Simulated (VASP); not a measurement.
# LuNi3 (Pm-3m) in VASP: settings compared

Aim: see how the results for LuNi3 move with the level of theory and the settings. Levels: BLYP, LDA, PBEsol. Tasks: single point.

All numbers are computed with VASP 6.6.1; they aren't measurements. Logs are shortened: lines on timing, memory, paths and dates and some standing lists are left out, and cuts for length are marked.

## (1) The cell of the first run

Symmetry: Pm-3m, No. 221, cubic system. The conventional cell has a = 3.790 Å, b = 3.790 Å, c = 3.790 Å, α = 90.00°, β = 90.00°, γ = 90.00°. Lu (site symmetry m-3m) has 12 Ni at 2.68 Å within 3.5 Å. Ni (site symmetry 4/mmm) has 4 Lu at 2.68 Å and 8 Ni at 2.68 Å within 3.5 Å.

## (2) Single point, BLYP, collinear spin, ferromagnetic start

INCAR

```
SYSTEM = LuNi3
PREC = Accurate
ENCUT = 520
EDIFF = 1E-6
ISMEAR = -1
SIGMA = 0.15
LREAL = .False.
LASPH = .True.
NELM = 150
ALGO = Normal
ISIF = 2
LWAVE = .False.
LCHARG = .False.
ISPIN = 2
MAGMOM = 0 2 2 2
LORBIT = 11
LMAXMIX = 4
GGA = B5
ALDAX = 1.0
AGGAX = 1.0
AGGAC = 1.0
ALDAC = 0.0
NBANDS = 40
```

KPOINTS

```
regular mesh
0
Gamma
  6 6 6
  0 0 0
```

POSCAR

```
LuNi3
1.0
    3.7901450000      0.0000000000      0.0000000000
    0.0000000000      3.7901450000      0.0000000000
    0.0000000000      0.0000000000      3.7901450000
Lu Ni
1 3
Direct
    0.0000000000      0.0000000000      0.0000000000
    0.0000000000      0.5000000000      0.5000000000
    0.5000000000      0.0000000000      0.5000000000
    0.5000000000      0.5000000000      0.0000000000
```

Potentials or basis: VASP PAW PBE potentials, release 64 (Lu, Ni).

Run with:

```
$ cat potpaw_PBE.64/Lu/POTCAR potpaw_PBE.64/Ni/POTCAR > POTCAR
$ mpirun -np 1 vasp_std > vasp.out
```

OUTCAR:

```text
SYSTEM = LuNi3
   PREC = Accurate
   ENCUT = 520
   EDIFF = 1E-6
   ISMEAR = -1
   LREAL = .False.
   LASPH = .True.
   NELM = 150
   ISIF = 2
   ISPIN = 2
   LORBIT = 11
   GGA = B5

 ion  position               nearest neighbor table
   1  0.000  0.000  0.000-   2 2.68   3 2.68   4 2.68   2 2.68   3 2.68   2 2.68   4 2.68   2 2.68
                             3 2.68   4 2.68   3 2.68   4 2.68
   2  0.000  0.500  0.500-   1 2.68   3 2.68   4 2.68   1 2.68   4 2.68   1 2.68   3 2.68   1 2.68
                             3 2.68   4 2.68   4 2.68   3 2.68
   3  0.500  0.000  0.500-   1 2.68   2 2.68   4 2.68   1 2.68   4 2.68   2 2.68   4 2.68   4 2.68
                             1 2.68   2 2.68   1 2.68   2 2.68
   4  0.500  0.500  0.000-   1 2.68   2 2.68   3 2.68   2 2.68   3 2.68   1 2.68   3 2.68   3 2.68
                             1 2.68   2 2.68   2 2.68   1 2.68

  LATTYP: Found a simple cubic cell.
 ALAT       =     3.7901450000

  Lattice vectors:

 A1 = (   3.7901450000,   0.0000000000,   0.0000000000)
 A2 = (   0.0000000000,   3.7901450000,   0.0000000000)
 A3 = (   0.0000000000,   0.0000000000,   3.7901450000)

Analysis of symmetry for initial positions (statically):
=====================================================================
 Subroutine PRICEL returns:
 Original cell was already a primitive cell.

 Routine SETGRP: Setting up the symmetry group for a
 simple cubic supercell.

 Subroutine GETGRP returns: Found 48 space group operations
 (whereof 48 operations were pure point group operations)
 out of a pool of 48 trial point group operations.

The static configuration has the point symmetry O_h .

Analysis of symmetry for dynamics (positions and initial velocities):
=====================================================================
 Subroutine PRICEL returns:
 Original cell was already a primitive cell.

 Routine SETGRP: Setting up the symmetry group for a
 simple cubic supercell.

 Subroutine GETGRP returns: Found 48 space group operations
 (whereof 48 operations were pure point group operations)
 out of a pool of 48 trial point group operations.

The dynamic configuration has the point symmetry O_h .

Analysis of structural, dynamic, and magnetic symmetry:
=====================================================================
 Subroutine PRICEL returns:
 Original cell was already a primitive cell.

 Routine SETGRP: Setting up the symmetry group for a
 simple cubic supercell.

 Subroutine GETGRP returns: Found 48 space group operations
 (whereof 48 operations were pure point group operations)
 out of a pool of 48 trial point group operations.

The overall configuration has the point symmetry O_h .

 Subroutine INISYM returns: Found 48 space group operations
 (whereof 48 operations are pure point group operations),
 and found     1 'primitive' translations

----------------------------------------------------------------------------------------

                                     Primitive cell

  volume of cell :      54.4462

  direct lattice vectors                    reciprocal lattice vectors
     3.790145000  0.000000000  0.000000000     0.263842149  0.000000000  0.000000000
     0.000000000  3.790145000  0.000000000     0.000000000  0.263842149  0.000000000
     0.000000000  0.000000000  3.790145000     0.000000000  0.000000000  0.263842149

  length of vectors
     3.790145000  3.790145000  3.790145000     0.263842149  0.263842149  0.263842149

  position of ions in fractional coordinates (direct lattice)
     0.000000000  0.000000000  0.000000000
     0.000000000  0.500000000  0.500000000
     0.500000000  0.000000000  0.500000000
     0.500000000  0.500000000  0.000000000

  ion indices of the primitive-cell ions
   primitive index   ion index
                 1           1
                 2           2
                 3           3
                 4           4

----------------------------------------------------------------------------------------

 KPOINTS: regular mesh

Automatic generation of k-mesh.
 Grid dimensions read from file:
 generate k-points for:    6    6    6

 Generating k-lattice:

  Cartesian coordinates                     Fractional coordinates (reciprocal lattice)
     0.043973691  0.000000000  0.000000000     0.166666667  0.000000000  0.000000000
     0.000000000  0.043973691  0.000000000     0.000000000  0.166666667  0.000000000
     0.000000000  0.000000000  0.043973691     0.000000000  0.000000000  0.166666667

  Length of vectors
     0.043973691  0.043973691  0.043973691

  Shift w.r.t. Gamma in fractional coordinates (k-lattice)
     0.000000000  0.000000000  0.000000000

 Subroutine IBZKPT returns following result:
 ===========================================

 Found     20 irreducible k-points:

 Following reciprocal coordinates:
            Coordinates               Weight
  0.000000  0.000000  0.000000      1.000000
  0.166667  0.000000  0.000000      6.000000
  0.333333  0.000000  0.000000      6.000000
  0.500000  0.000000  0.000000      3.000000
  0.166667  0.166667  0.000000     12.000000
  0.333333  0.166667  0.000000     24.000000
[... 12 lines left out ...]
  0.500000  0.500000  0.333333      6.000000
  0.500000  0.500000  0.500000      1.000000
   k-points           NKPTS =     20   k-points in BZ     NKDIM =     20   number of bands    NBANDS=     40
   number of dos      NEDOS =    301   number of ions     NIONS =      4
   total plane-waves  NPLWV =  21952
   dimension x,y,z NGX =    28 NGY =   28 NGZ =   28
   dimension x,y,z NGXF=    56 NGYF=   56 NGZF=   56
   ions per type =               1   3
   NGX,Y,Z   is equivalent  to a cutoff of  12.28, 12.28, 12.28 a.u.
   NGXF,Y,Z  is equivalent  to a cutoff of  24.56, 24.56, 24.56 a.u.
 SYSTEM =  LuNi3
   PREC   = accura    normal or accurate (medium, high low for compatibility)
   ISTART =      0    job   : 0-new  1-cont  2-samecut
   ICHARG =      2    charge: 1-file 2-atom 10-const
   ISPIN  =      2    spin polarized calculation?
   LNONCOLLINEAR =      F non collinear calculations
   LSORBIT =      F    spin-orbit coupling
   LASPH  =      T    aspherical Exc in radial PAW
   ENCUT  =  520.0 eV  38.22 Ry    6.18 a.u.   7.05  7.05  7.05*2*pi/ulx,y,z
   NELM   =    150;   NELMIN=  2; NELMDL= -5     # of ELM steps
   EDIFF  = 0.1E-05   stopping-criterion for ELM
   LREAL  =      F    real-space projection
   EDIFFG = 0.1E-04   stopping-criterion for IOM
   NSW    =      0    number of steps for IOM
   IBRION =     -1    ionic relax: 0-MD 1-quasi-New 2-CG
   NFREE  =      0    steps in history (QN), initial steepest desc. (CG)
   ISIF   =      2    stress and relaxation
   ISYM   =      2    0-nonsym 1-usesym 2-fastsym
   POTIM  = 0.5000    time-step for ionic-motion
   TEBEG  =    0.0;   TEEND  =   0.0 temperature during run
   PSTRESS=    0.0 pullay stress
   NELECT =      55.0000    total number of electrons
   NUPDOWN=      -1.0000    fix difference up-down
   EMIN   =  10.00;   EMAX   =-10.00  energy-range for DOS
   EFERMI =   0.00;   METHOD = LEGACY
   ISMEAR =    -1;   SIGMA  =   0.15  broadening in eV -4-tet -1-fermi 0-gaus
   EFERMI_NEDOS =   21; number of points for ismear=-14 and -15
   IALGO  =     38    algorithm
   IMIX   =      4    mixing-type and parameters
     AMIX     =   0.40;   BMIX     =  1.00
     AMIX_MAG =   1.60;   BMIX_MAG =  1.00
  volume/ion in A,a.u.               =      13.61        91.86
  Fermi-wavevector in a.u.,A,eV,Ry     =   1.642631  3.104122 36.711719  2.698235
  Thomas-Fermi vector in A             =   2.732901
   LORBIT       =     11    0 simple, 1 ext, 2 COOP (PROOUT), +10 PAW based schemes
   GGA     = B5    functional components
   LHFCALC =     F    Hartree Fock is set to
   AEXX    =    0.0000 exact exchange contribution
   IVDW    =     0    specifies the selected vdW correction
   LEPSILON=     F    determine dielectric tensor
   LRPA    =     F    only Hartree local field effects (RPA)
 spin polarized calculation
  energy-cutoff  :      520.00
  volume of cell :       54.45
 maximum number of plane-waves:      1492
   NGX = 15   NGY = 15   NGZ = 15

 number of electron      55.0000061 magnetization      -0.0013866

 number of electron      55.0000061 magnetization       0.0007772

 Free energy of the ion-electron system (eV)
  ---------------------------------------------------
  ext. energy  EPLUGINS =         0.00000000
  ---------------------------------------------------
  free energy    TOTEN  =       -18.83465699 eV

  energy without entropy =      -18.57637827  energy(sigma->0) =      -18.70551763

 E-fermi :   6.9900     XC(G=0): -12.2507

 val. band max:        6.9837421598   @ k =   0.5000   0.3333   0.3333
 cond. band min:       7.1160471308   @ k =   0.5000   0.5000   0.5000
 fundamental gap:      0.1323049710
 Fermi energy:         6.9900025873

 spin component 1

 k-point     1 :       0.0000    0.0000    0.0000
  band No.  band energies     occupation
      1     -47.7541      1.00000
      2     -18.7061      1.00000
      3     -18.7061      1.00000
      4     -18.7061      1.00000
      5      -0.5361      1.00000
      6       3.1898      1.00000
[... 31 lines left out ...]
     38      18.3369      0.00000
     39      18.3369      0.00000

 k-point     2 :       0.1667    0.0000    0.0000
  band No.  band energies     occupation
      1     -47.7531      1.00000
      2     -18.7447      1.00000
      3     -18.7060      1.00000
      4     -18.7060      1.00000
      5      -0.1615      1.00000
      6       3.1387      1.00000
[... 745 lines left out ...]
     38      18.2602      0.00000
     39      18.2602      0.00000

 k-point    20 :       0.5000    0.5000    0.5000
  band No.  band energies     occupation
      1     -47.7450      1.00000
      2     -18.8060      1.00000
      3     -18.8060      1.00000
      4     -18.8060      1.00000
      5       3.0872      1.00000
      6       3.0872      1.00000
[... 31 lines left out ...]
     38      18.4378      0.00000
     39      18.4378      0.00000
 Fermi energy:         6.9900025873

 spin component 2

 k-point     1 :       0.0000    0.0000    0.0000
  band No.  band energies     occupation
      1     -47.7542      1.00000
      2     -18.7062      1.00000
      3     -18.7062      1.00000
      4     -18.7062      1.00000
      5      -0.5362      1.00000
      6       3.1899      1.00000
[... 31 lines left out ...]
     38      18.3369      0.00000
     39      18.3369      0.00000

 k-point     2 :       0.1667    0.0000    0.0000
  band No.  band energies     occupation
      1     -47.7533      1.00000
      2     -18.7448      1.00000
      3     -18.7061      1.00000
      4     -18.7061      1.00000
      5      -0.1615      1.00000
      6       3.1387      1.00000
[... 745 lines left out ...]
     38      18.2602      0.00000
     39      18.2602      0.00000

 k-point    20 :       0.5000    0.5000    0.5000
  band No.  band energies     occupation
      1     -47.7451      1.00000
      2     -18.8061      1.00000
      3     -18.8061      1.00000
      4     -18.8061      1.00000
      5       3.0874      1.00000
      6       3.0874      1.00000
[... 31 lines left out ...]
     38      18.4378      0.00000
     39      18.4378      0.00000
 [bands above 39 left out]

------------------------ aborting loop because EDIFF is reached ----------------------------------------

  FORCE on cell =-STRESS in cart. coord.  units (eV):
  Direction    XX          YY          ZZ          XY          YZ          ZX
  --------------------------------------------------------------------------------------
  -------------------------------------------------------------------------------------
  Total        3.3603424      3.3603424      3.3603424      0.0000000      0.0000000     -0.0000000
  in kB       98.8841387     98.8841387     98.8841387      0.0000000      0.0000000     -0.0000000
  external PRESSURE =      98.8841387 kB  Pullay stress =       0.0000000 kB

 VOLUME and BASIS-vectors are now :
 -----------------------------------------------------------------------------
  energy-cutoff  :      520.00
  volume of cell :       54.45
      direct lattice vectors                 reciprocal lattice vectors
     3.790145000  0.000000000  0.000000000     0.263842149  0.000000000  0.000000000
     0.000000000  3.790145000  0.000000000     0.000000000  0.263842149  0.000000000
     0.000000000  0.000000000  3.790145000     0.000000000  0.000000000  0.263842149

 POSITION                                       TOTAL-FORCE (eV/Angst)
 -----------------------------------------------------------------------------------
      0.00000      0.00000      0.00000         0.000000      0.000000      0.000000
      0.00000      1.89507      1.89507         0.000000      0.000000      0.000000
      1.89507      0.00000      1.89507         0.000000      0.000000      0.000000
      1.89507      1.89507      0.00000         0.000000      0.000000      0.000000
 -----------------------------------------------------------------------------------
    total drift:                                0.000000      0.000000      0.000000

  FREE ENERGIE OF THE ION-ELECTRON SYSTEM (eV)
  ---------------------------------------------------
  free  energy   TOTEN  =       -18.8346569902 eV

  energy  without entropy=      -18.5763782702  energy(sigma->0) =      -18.70551763

 total charge

# of ion       s       p       d       f       tot
--------------------------------------------------
    1        2.360   6.118   1.126  14.046  23.649
    2        0.503   0.378   8.439   0.000   9.320
    3        0.503   0.378   8.439   0.000   9.320
    4        0.503   0.378   8.439   0.000   9.320
--------------------------------------------------
tot          3.869   7.252  26.443  14.046  51.610

 magnetization (x)

# of ion       s       p       d       f       tot
--------------------------------------------------
    1       -0.000  -0.000  -0.000  -0.000  -0.000
    2       -0.000  -0.000   0.000   0.000   0.000
    3       -0.000  -0.000   0.000   0.000   0.000
    4       -0.000  -0.000   0.000   0.000   0.000
--------------------------------------------------
tot         -0.000  -0.000   0.001  -0.000   0.001
```

Run time: 2 min. Hardware: 1 thread of Intel Xeon Platinum 8259CL at 2.50GHz (Skylake/Cascade Lake), shared host; peak memory 0.23 GiB.

What came out:

| Quantity | Value |
| --- | --- |
| Free energy | -18.8347 eV |
| Pressure | 9.9 GPa |
| Net moment | 0.00 μB per cell |
| Valence electrons inside the program's atomic spheres | Lu 23.65; Ni 9.32 |

Levels at points of the mesh, in eV from the Fermi level:
Spin up:
| k point | band 26 | band 27 | band 28 | band 29 | band 30 | band 31 |
| --- | --- | --- | --- | --- | --- | --- |
| (0.00, 0.00, 0.00) | -0.01 | -0.01 | 3.07 | 3.07 | 3.32 | 3.32 |
| (0.50, 0.00, 0.00) | -0.90 | -0.46 | -0.01 | 2.15 | 2.15 | 2.58 |
| (0.50, 0.50, 0.00) | -1.01 | -0.85 | -0.72 | 1.32 | 1.32 | 3.17 |
| (0.50, 0.50, 0.50) | -0.19 | 0.13 | 1.61 | 1.61 | 1.61 | 1.95 |
Spin down:
```tsv
k point	band 26	band 27	band 28	band 29	band 30	band 31
(0.00, 0.00, 0.00)	-0.01	-0.01	3.07	3.07	3.32	3.32
(0.50, 0.00, 0.00)	-0.90	-0.46	-0.01	2.15	2.15	2.58
(0.50, 0.50, 0.00)	-1.01	-0.85	-0.72	1.32	1.32	3.17
(0.50, 0.50, 0.50)	-0.19	0.13	1.61	1.61	1.61	1.95
```

Caveat: the cell stands under pressure; the moments typed at the start vanished in this run; the PAW data sets were made with another functional, which shifts forces and pressure a little; spin-orbit coupling is left out, which moves the levels of the heavy elements.

## (3) Single point, LDA, collinear spin, ferromagnetic start

INCAR

```
PREC     = Accurate       # precision mode
ENCUT    = 520            # plane-wave cutoff, eV
EDIFF    = 1E-7           # SCF threshold, eV
ISMEAR   = -1             # smearing method
SIGMA    = 0.15           # smearing width, eV
LREAL    = F              # projectors in reciprocal space
LASPH    = T              # aspherical terms in the spheres
NELM     = 150            # most SCF steps
ALGO     = Normal         # electronic algorithm
ISIF     = 2              # what is computed and relaxed
LWAVE    = F              # write WAVECAR
LCHARG   = F              # write CHGCAR
ISPIN    = 2              # spin polarisation
MAGMOM   = 0 2 2 2        # initial moments
LORBIT   = 11             # projections on sites
LMAXMIX  = 4              # l up to which the mixer works
GGA      = CA             # functional
NBANDS   = 40             # bands
```

KPOINTS

```
Automatic mesh
0
Gamma
  6 6 6
```

POSCAR is that of step 2.

Potentials or basis: VASP PAW PBE potentials, release 64 (Lu, Ni).

Run with:

```
$ cat potpaw_PBE.64/Lu/POTCAR potpaw_PBE.64/Ni/POTCAR > POTCAR
$ mpirun -np 1 vasp_std > vasp.out
```

Run time: 86 s. Hardware: 1 thread of Intel Xeon Platinum 8259CL at 2.50GHz (Skylake/Cascade Lake), shared host; peak memory 0.2 GiB.

Results (log left out):

```
Free energy                                           : -26.3878 eV
Pressure                                              : -9.7 GPa
Net moment                                            : 0.00 μB per cell
Valence electrons inside the program's atomic spheres : Lu 23.66; Ni 9.29
```

Levels at points of the mesh, in eV from the Fermi level:
Spin up:
```
           k point  band 26  band 27  band 28  band 29  band 30  band 31
(0.00, 0.00, 0.00)    -0.01    -0.01     3.08     3.08     3.23     3.23
(0.50, 0.00, 0.00)    -0.87    -0.40    -0.01     2.14     2.14     2.57
(0.50, 0.50, 0.00)    -0.96    -0.78    -0.72     1.31     1.31     3.18
(0.50, 0.50, 0.50)    -0.19    -0.04     1.50     1.50     1.50     1.97
```
Spin down:
| k point | band 26 | band 27 | band 28 | band 29 | band 30 | band 31 |
| --- | --- | --- | --- | --- | --- | --- |
| (0.00, 0.00, 0.00) | -0.01 | -0.01 | 3.08 | 3.08 | 3.23 | 3.23 |
| (0.50, 0.00, 0.00) | -0.87 | -0.40 | -0.01 | 2.14 | 2.14 | 2.57 |
| (0.50, 0.50, 0.00) | -0.96 | -0.78 | -0.72 | 1.31 | 1.31 | 3.18 |
| (0.50, 0.50, 0.50) | -0.19 | -0.04 | 1.50 | 1.50 | 1.50 | 1.97 |

Caveat: the cell stands under tension; the moments typed at the start vanished in this run; the PAW data sets were made with another functional, which shifts forces and pressure a little; spin-orbit coupling is left out, which moves the levels of the heavy elements.

(Part 1 of 2 ends here.)
